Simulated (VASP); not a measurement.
# SmClO: what each functional gives, and what it costs, part 2 of 12

Aim: the band gap of SmClO at many levels of theory on one cell, with the cost of each. The start is a cell from a database of measured crystal structures.

VASP 6.6.1, plane waves and PAW; the level of theory is named at each step.

So far: The structure; Magnetic order: ferromagnetic.

The database entry behind the starting cell differs from later determinations by our own check (rounded inner coordinates), so it need not match the best structure at ambient conditions.

## Step 2: Magnetic order: ferromagnetic (continued)

Level of this step: PBEsol, DFT+U (Sm f 6 eV), spin-polarised from a ferromagnetic start; plane waves and PAW (Sm, Cl, O) (VASP).

Parts of OUTCAR (step 2):

```text
ion  position               nearest neighbor table
   1  0.000  0.500  0.170-   5 2.30   6 2.30   5 2.30   6 2.30   3 3.09
   2  0.500  0.000  0.830-   5 2.30   6 2.30   6 2.30   5 2.30   4 3.09
   3  0.000  0.500  0.630-   1 3.09
   4  0.500  0.000  0.370-   2 3.09
   5  0.000  0.000  0.000-   1 2.30   2 2.30   1 2.30   2 2.30
   6  0.500  0.500  0.000-   1 2.30   2 2.30   2 2.30   1 2.30

  LATTYP: Found a simple tetragonal cell.
 ALAT       =     3.9820000000
 C/A-ratio  =     1.6878453039

 Subroutine GETGRP returns: Found 16 space group operations
 (whereof  8 operations were pure point group operations)

The static configuration has the point symmetry D_2d.
 The point group associated with its full space group is D_4h.

 Found     30 irreducible k-points:

   k-points           NKPTS =     30   k-points in BZ     NKDIM =     30   number of bands    NBANDS=     44

   dimension x,y,z NGX =    30 NGY =   30 NGZ =   50
   dimension x,y,z NGXF=    60 NGYF=   60 NGZF=  100

   ENCUT  =  520.0 eV  38.22 Ry    6.18 a.u.   7.40  7.40 12.50*2*pi/ulx,y,z

   NELECT =      58.0000    total number of electrons

 k-points in reciprocal lattice and weights: Automatic mesh
   0.00000000  0.00000000  0.00000000       0.007
   0.16666667  0.00000000  0.00000000       0.028
   0.33333333  0.00000000  0.00000000       0.028
   0.50000000  0.00000000  0.00000000       0.014
   0.16666667  0.16666667  0.00000000       0.028
   0.33333333  0.16666667  0.00000000       0.056
   0.50000000  0.16666667  0.00000000       0.028
   0.33333333  0.33333333  0.00000000       0.028
   0.50000000  0.33333333  0.00000000       0.028
[...]
0.50000000  0.33333333  0.50000000       0.028
   0.50000000  0.50000000  0.50000000       0.007

atom =   1  type =  1  l = 3

 onsite density matrix

spin component  1

  0.9931  0.0000  0.0011 -0.0000  0.0000  0.0000 -0.0000
  0.0000  0.9936  0.0000  0.0000 -0.0000 -0.0000 -0.0000
  0.0011  0.0000  0.9930  0.0000 -0.0000 -0.0000 -0.0000
 -0.0000  0.0000  0.0000  0.0261  0.0000 -0.0000  0.0000
  0.0000 -0.0000 -0.0000  0.0000  0.9930  0.0000 -0.0011
  0.0000 -0.0000 -0.0000 -0.0000  0.0000  0.0379 -0.0000
 -0.0000 -0.0000 -0.0000  0.0000 -0.0011 -0.0000  0.9931

spin component  2

  0.0088  0.0000  0.0012 -0.0000  0.0000 -0.0000 -0.0000
  0.0000  0.0069 -0.0000  0.0000 -0.0000 -0.0000 -0.0000
  0.0012 -0.0000  0.0051  0.0000  0.0000  0.0000 -0.0000
 -0.0000  0.0000  0.0000  0.0117  0.0000 -0.0000 -0.0000
  0.0000 -0.0000  0.0000  0.0000  0.0051  0.0000 -0.0012
 -0.0000 -0.0000  0.0000 -0.0000  0.0000  0.0199 -0.0000
 -0.0000 -0.0000 -0.0000 -0.0000 -0.0012 -0.0000  0.0088

 occupancies and eigenvectors

  o =  0.0048  v =  0.0000  0.0000  0.0000  0.0000  0.0000  0.0000  0.0000 -0.2947  0.0000  0.9556 -0.0000  0.0000 -0.0000  0.0000      0.0000  0.0000  0.0000  0.0000  0.0000  0.0000  0.0000  0.0000  0.0000  0.0000  0.0000  0.0000  0.0000  0.0000
  o =  0.0048  v =  0.0000  0.0000  0.0000  0.0000  0.0000  0.0000  0.0000 -0.0000 -0.0000  0.0000 -0.0000 -0.9556 -0.0000 -0.2947      0.0000  0.0000  0.0000  0.0000  0.0000  0.0000  0.0000  0.0000  0.0000  0.0000  0.0000  0.0000  0.0000  0.0000
  o =  0.0069  v =  0.0000  0.0000  0.0000  0.0000  0.0000  0.0000  0.0000  0.0000 -1.0000 -0.0000  0.0000  0.0000  0.0000  0.0000      0.0000  0.0000  0.0000  0.0000  0.0000  0.0000  0.0000  0.0000  0.0000  0.0000  0.0000  0.0000  0.0000  0.0000
  o =  0.0091  v =  0.0000  0.0000  0.0000  0.0000  0.0000  0.0000  0.0000  0.9556  0.0000  0.2947  0.0000 -0.0000  0.0000  0.0000      0.0000  0.0000  0.0000  0.0000  0.0000  0.0000  0.0000  0.0000  0.0000  0.0000  0.0000  0.0000  0.0000  0.0000
  o =  0.0091  v =  0.0000  0.0000  0.0000  0.0000  0.0000  0.0000  0.0000  0.0000 -0.0000  0.0000 -0.0000  0.2947  0.0000 -0.9556      0.0000  0.0000  0.0000  0.0000  0.0000  0.0000  0.0000  0.0000  0.0000  0.0000  0.0000  0.0000  0.0000  0.0000
  o =  0.0117  v =  0.0000  0.0000  0.0000  0.0000  0.0000  0.0000  0.0000 -0.0000  0.0000 -0.0000  1.0000  0.0000  0.0000 -0.0000      0.0000  0.0000  0.0000  0.0000  0.0000  0.0000  0.0000  0.0000  0.0000  0.0000  0.0000  0.0000  0.0000  0.0000
  o =  0.0199  v =  0.0000  0.0000  0.0000  0.0000  0.0000  0.0000  0.0000  0.0000  0.0000 -0.0000  0.0000  0.0000 -1.0000 -0.0000      0.0000  0.0000  0.0000  0.0000  0.0000  0.0000  0.0000  0.0000  0.0000  0.0000  0.0000  0.0000  0.0000  0.0000
  o =  0.0261  v =  0.0000 -0.0000 -0.0000 -1.0000 -0.0000 -0.0000 -0.0000  0.0000  0.0000  0.0000  0.0000  0.0000  0.0000  0.0000      0.0000  0.0000  0.0000  0.0000  0.0000  0.0000  0.0000  0.0000  0.0000  0.0000  0.0000  0.0000  0.0000  0.0000
  o =  0.0379  v =  0.0000 -0.0000  0.0000  0.0000 -0.0000 -1.0000 -0.0000  0.0000  0.0000  0.0000  0.0000  0.0000  0.0000  0.0000      0.0000  0.0000  0.0000  0.0000  0.0000  0.0000  0.0000  0.0000  0.0000  0.0000  0.0000  0.0000  0.0000  0.0000
  o =  0.9919  v = -0.7015  0.0000  0.7127 -0.0000 -0.0000  0.0000 -0.0000  0.0000  0.0000  0.0000  0.0000  0.0000  0.0000  0.0000      0.0000  0.0000  0.0000  0.0000  0.0000  0.0000  0.0000  0.0000  0.0000  0.0000  0.0000  0.0000  0.0000  0.0000
  o =  0.9919  v =  0.0000  0.0000  0.0000 -0.0000  0.7127 -0.0000  0.7015  0.0000  0.0000  0.0000  0.0000  0.0000  0.0000  0.0000      0.0000  0.0000  0.0000  0.0000  0.0000  0.0000  0.0000  0.0000  0.0000  0.0000  0.0000  0.0000  0.0000  0.0000
  o =  0.9936  v =  0.0000  1.0000 -0.0000  0.0000  0.0000 -0.0000 -0.0000  0.0000  0.0000  0.0000  0.0000  0.0000  0.0000  0.0000      0.0000  0.0000  0.0000  0.0000  0.0000  0.0000  0.0000  0.0000  0.0000  0.0000  0.0000  0.0000  0.0000  0.0000
  o =  0.9942  v =  0.7127  0.0000  0.7015 -0.0000 -0.0000  0.0000  0.0000  0.0000  0.0000  0.0000  0.0000  0.0000  0.0000  0.0000      0.0000  0.0000  0.0000  0.0000  0.0000  0.0000  0.0000  0.0000  0.0000  0.0000  0.0000  0.0000  0.0000  0.0000
  o =  0.9942  v = -0.0000  0.0000 -0.0000  0.0000 -0.7015  0.0000  0.7127  0.0000  0.0000  0.0000  0.0000  0.0000  0.0000  0.0000      0.0000  0.0000  0.0000  0.0000  0.0000  0.0000  0.0000  0.0000  0.0000  0.0000  0.0000  0.0000  0.0000  0.0000

atom =   2  type =  1  l = 3

 onsite density matrix

spin component  1

  0.9931 -0.0000  0.0011 -0.0000  0.0000  0.0000  0.0000
 -0.0000  0.9936  0.0000 -0.0000 -0.0000 -0.0000 -0.0000
  0.0011  0.0000  0.9930  0.0000  0.0000 -0.0000 -0.0000
 -0.0000 -0.0000  0.0000  0.0261  0.0000 -0.0000  0.0000
  0.0000 -0.0000  0.0000  0.0000  0.9930 -0.0000 -0.0011
  0.0000 -0.0000 -0.0000 -0.0000 -0.0000  0.0379 -0.0000
  0.0000 -0.0000 -0.0000  0.0000 -0.0011 -0.0000  0.9931

spin component  2

  0.0088 -0.0000  0.0012 -0.0000 -0.0000 -0.0000  0.0000
[...]
o =  0.0091  v =  0.0000  0.0000  0.0000  0.0000  0.0000  0.0000  0.0000  0.9556 -0.0000  0.2947 -0.0000 -0.0000 -0.0000  0.0000      0.0000  0.0000  0.0000  0.0000  0.0000  0.0000  0.0000  0.0000  0.0000  0.0000  0.0000  0.0000  0.0000  0.0000
  o =  0.0117  v =  0.0000  0.0000  0.0000  0.0000  0.0000  0.0000  0.0000 -0.0000  0.0000 -0.0000 -1.0000 -0.0000  0.0000  0.0000      0.0000  0.0000  0.0000  0.0000  0.0000  0.0000  0.0000  0.0000  0.0000  0.0000  0.0000  0.0000  0.0000  0.0000
  o =  0.0199  v =  0.0000  0.0000  0.0000  0.0000  0.0000  0.0000  0.0000  0.0000  0.0000  0.0000  0.0000 -0.0000  1.0000  0.0000      0.0000  0.0000  0.0000  0.0000  0.0000  0.0000  0.0000  0.0000  0.0000  0.0000  0.0000  0.0000  0.0000  0.0000
  o =  0.0261  v = -0.0000  0.0000  0.0000 -1.0000 -0.0000 -0.0000 -0.0000  0.0000  0.0000  0.0000  0.0000  0.0000  0.0000  0.0000      0.0000  0.0000  0.0000  0.0000  0.0000  0.0000  0.0000  0.0000  0.0000  0.0000  0.0000  0.0000  0.0000  0.0000
  o =  0.0379  v =  0.0000 -0.0000 -0.0000  0.0000 -0.0000 -1.0000 -0.0000  0.0000  0.0000  0.0000  0.0000  0.0000  0.0000  0.0000      0.0000  0.0000  0.0000  0.0000  0.0000  0.0000  0.0000  0.0000  0.0000  0.0000  0.0000  0.0000  0.0000  0.0000
  o =  0.9919  v =  0.0000  0.0000 -0.0000  0.0000 -0.7127  0.0000 -0.7015  0.0000  0.0000  0.0000  0.0000  0.0000  0.0000  0.0000      0.0000  0.0000  0.0000  0.0000  0.0000  0.0000  0.0000  0.0000  0.0000  0.0000  0.0000  0.0000  0.0000  0.0000
  o =  0.9919  v = -0.7015  0.0000  0.7127  0.0000 -0.0000 -0.0000 -0.0000  0.0000  0.0000  0.0000  0.0000  0.0000  0.0000  0.0000      0.0000  0.0000  0.0000  0.0000  0.0000  0.0000  0.0000  0.0000  0.0000  0.0000  0.0000  0.0000  0.0000  0.0000
  o =  0.9936  v =  0.0000  1.0000  0.0000 -0.0000 -0.0000 -0.0000  0.0000  0.0000  0.0000  0.0000  0.0000  0.0000  0.0000  0.0000      0.0000  0.0000  0.0000  0.0000  0.0000  0.0000  0.0000  0.0000  0.0000  0.0000  0.0000  0.0000  0.0000  0.0000
  o =  0.9942  v = -0.0000  0.0000 -0.0000 -0.0000  0.7015 -0.0000 -0.7127  0.0000  0.0000  0.0000  0.0000  0.0000  0.0000  0.0000      0.0000  0.0000  0.0000  0.0000  0.0000  0.0000  0.0000  0.0000  0.0000  0.0000  0.0000  0.0000  0.0000  0.0000
  o =  0.9942  v =  0.7127  0.0000  0.7015 -0.0000  0.0000 -0.0000 -0.0000  0.0000  0.0000  0.0000  0.0000  0.0000  0.0000  0.0000      0.0000  0.0000  0.0000  0.0000  0.0000  0.0000  0.0000  0.0000  0.0000  0.0000  0.0000  0.0000  0.0000  0.0000

 average (electrostatic) potential at core
       1 -42.0902       2 -42.0902       3 -91.7922       4 -91.7922       5 -70.5119
       6 -70.5119

 E-fermi :   3.3352

 spin component 1
 k-point     1 :       0.0000    0.0000    0.0000
  band No.  band energies     occupation
    ...
     30       1.2599      1.00000
     31       1.2599      1.00000
     32       1.6515      1.00000
     33       2.3052      1.00000
     34       2.3052      1.00000
     35       4.5376      0.00000
     36       4.5699      0.00000
     37       4.7161      0.00000
     38       4.7871      0.00000
     39       7.3192      0.00000
    ...

 k-point     2 :       0.1667    0.0000    0.0000
  band No.  band energies     occupation
    ...
     30       1.0399      1.00000
     31       1.2695      1.00000
     32       1.5951      1.00000
     33       2.0200      1.00000
     34       2.1240      1.00000
     35       4.5435      0.00000
     36       4.5984      0.00000
     37       4.7909      0.00000
     38       4.8329      0.00000
     39       7.5376      0.00000
    ...

 k-point     3 :       0.3333    0.0000    0.0000
  band No.  band energies     occupation
    ...
     30       0.7879      1.00000
     31       0.8068      1.00000
     32       1.3708      1.00000
     33       1.6682      1.00000
     34       2.0091      1.00000
     35       4.5711      0.00000
     36       4.6431      0.00000
     37       4.9044      0.00000
     38       4.9214      0.00000
     39       7.5040      0.00000
    ...

 k-point     4 :       0.5000    0.0000    0.0000
  band No.  band energies     occupation
    ...
     30       0.9215      1.00000
     31       1.0618      1.00000
     32       1.0618      1.00000
     33       1.6512      1.00000
     34       1.6512      1.00000
     35       4.6263      0.00000
     36       4.6263      0.00000
     37       4.9664      0.00000
     38       4.9664      0.00000
     39       7.4721      0.00000
    ...

 k-point     5 :       0.1667    0.1667    0.0000
  band No.  band energies     occupation
    ...
     30       0.8743      1.00000
     31       1.4420      1.00000
     32       1.4675      1.00000
     33       1.5394      1.00000
     34       2.2427      1.00000
     35       4.5559      0.00000
     36       4.6030      0.00000
     37       4.8451      0.00000
     38       4.8872      0.00000
     39       7.6357      0.00000
    ...

 k-point     6 :       0.3333    0.1667    0.0000
  band No.  band energies     occupation
    ...
     30       0.8947      1.00000
     31       1.3254      1.00000
     32       1.4170      1.00000
     33       1.6983      1.00000
     34       2.0440      1.00000
     35       4.5902      0.00000
     36       4.6198      0.00000
     37       4.9406      0.00000
     38       4.9709      0.00000
     39       7.5611      0.00000
    ...

  Total       -0.7321610     -0.7321610     -0.3668655      0.0000000      0.0000000      0.0000000
  in kB      -11.0072996    -11.0072996     -5.5154509      0.0000000      0.0000000      0.0000000
  external PRESSURE =      -9.1766833 kB  Pullay stress =       0.0000000 kB

  energy-cutoff  :      520.00
  volume of cell :      106.57
      direct lattice vectors                 reciprocal lattice vectors
     3.982000000  0.000000000  0.000000000     0.251130085  0.000000000  0.000000000
     0.000000000  3.982000000  0.000000000     0.000000000  0.251130085  0.000000000
     0.000000000  0.000000000  6.721000000     0.000000000  0.000000000  0.148787383

 POSITION                                       TOTAL-FORCE (eV/Angst)
 -----------------------------------------------------------------------------------
      0.00000      1.99100      1.14257         0.000000      0.000000      0.446217
      1.99100      0.00000      5.57843        -0.000000      0.000000     -0.446217
      0.00000      1.99100      4.23423         0.000000      0.000000     -0.073814
      1.99100      0.00000      2.48677        -0.000000      0.000000      0.073814
      0.00000      0.00000      0.00000         0.000000     -0.000000     -0.000000
      1.99100      1.99100      0.00000        -0.000000      0.000000     -0.000000
 -----------------------------------------------------------------------------------
    total drift:                                0.000000      0.000000      0.000000

  FREE ENERGIE OF THE ION-ELECTRON SYSTEM (eV)
  ---------------------------------------------------
  free  energy   TOTEN  =       -48.4860787717 eV

  energy  without entropy=      -48.4860787716  energy(sigma->0) =      -48.48607877

 total charge
# of ion       s       p       d       f       tot
--------------------------------------------------
    1        2.023   5.643   0.581   5.086  13.333
    2        2.023   5.643   0.581   5.086  13.333
    3        1.586   3.529   0.000   0.000   5.114
    4        1.586   3.529   0.000   0.000   5.114
    5        1.559   3.478   0.000   0.000   5.037
    6        1.559   3.478   0.000   0.000   5.037
--------------------------------------------------
tot         10.334  25.298   1.163  10.173  46.968

 magnetization (x)
# of ion       s       p       d       f       tot
--------------------------------------------------
    1       -0.013  -0.079   0.052   4.959   4.919
    2       -0.013  -0.079   0.052   4.959   4.919
    3       -0.001  -0.019   0.000   0.000  -0.020
    4       -0.001  -0.019   0.000   0.000  -0.020
    5       -0.003  -0.042   0.000   0.000  -0.046
    6       -0.003  -0.042   0.000   0.000  -0.046
--------------------------------------------------
tot         -0.034  -0.281   0.104   9.917   9.706

[... 6 further parts left out ...]
```

The gap is read on the k-mesh alone, so it is an upper bound where the band edges lie off the mesh. DFT+U on an f shell has many metastable occupations, and no search among them was made. The PAW data sets were made with PBE, which is usual practice but a small mismatch for other functionals.

This step gave:

- electronic steps: 43
- electrons: 58
- bands: 44
- irreducible k points: 30
- symmetry operations: 16
- free energy (TOTEN): -48.49 eV
- Fermi energy: 3.335 eV
- pressure: -0.9177 GPa
- moment of the cell, from the last line of the log: 10 μB
- metallic: no
- valence top at k: 0, 0, 0
- conduction bottom at k: 0.5, 0.5, 0.5
- least direct gap at k: 0, 0, 0
- gap on the k-mesh: 2.210 eV
- least direct gap on the k-mesh: 2.232 eV

Spin moment in the PAW sphere by atom:

```csv
atom,spin moment in the PAW sphere (μB)
Sm1,4.92
Sm2,4.92
Cl3,-0.02
Cl4,-0.02
O5,-0.05
O6,-0.05
```

Force by atom:

```
atom  x (eV/Å)  y (eV/Å)  z (eV/Å)   size
 Sm1     0.000     0.000     0.446  0.446
 Sm2     0.000     0.000    -0.446  0.446
 Cl3     0.000     0.000    -0.074  0.074
 Cl4     0.000     0.000     0.074  0.074
  O5     0.000     0.000     0.000  0.000
  O6     0.000     0.000     0.000  0.000
```

The run ends ferromagnetic with a largest moment of 4.92 μB, and the mesh shows a gap of 2.21 eV.

Wall times in the study that this comes from, which may hold more runs than are used here (VASP, SmClO, cutoff 520 eV), all on 8 MPI ranks of Intel Xeon 6975P-C (Granite Rapids), shared host:

| run | level | atoms | k-mesh | runs | wall time |
| --- | --- | --- | --- | --- | --- |
| SCF | PBEsol+U, spin-polarised | 6 | 6×6×4 | 2 | 1.7 to 2.3 min each |
| SCF | PBEsol+U, spin-polarised | 12 | 6×6×2 | 1 | 3.6 min |
| SCF | PBEsol+U, spin-polarised | 12 | 6×6×6 | 1 | 11 min |
| SCF | PBEsol+U, spin-polarised | 12 | 6×6×4 | 1 | 19 min |
| SCF and bands | LDA, spin-polarised | 6 | 4×4×2 | 1 | 2.1 min |
| SCF and bands | PBEsol, spin-polarised | 6 | 4×4×2 | 1 | 2 min |
| SCF and bands | r2SCAN, spin-polarised | 6 | 4×4×2 | 1 | 6.2 min |
| SCF and bands | BLYP, spin-polarised | 6 | 4×4×2 | 1 | 2.2 min |
| SCF and bands | – | 6 | 4×4×2 | 1 | 6.2 min |
| SCF | PBEsol, spin-polarised | 6 | 4×4×2 | 1 | 25 s |
| SCF and bands | HSE06, spin-polarised | 6 | 4×4×2 | 1 | 43 min |
| SCF and bands | PBEsol, spin-orbit | 6 | 4×4×3 | 1 | 28 min |

(Continued in part 3 of 12.)

[Lines on the potential files, build, host, timing and source positions are cut from VASP's logs without a mark.]

[Logs are printed without paths, hosts, clocks, repeated set-up lines and the standing remarks that a program may print on its own settings, such as how far it seeks lower states.]

[Hosts, paths, dates, database ids (printed as entryN), source tags and the programs' standing remarks are cut or masked in the printed files.]

[A measured line is paired with the nearest computed mode of its activity, which favours agreement.]

[In band tables of VASP the shares of atoms and orbitals are scaled to a sum of 1 inside the atoms' spheres.]
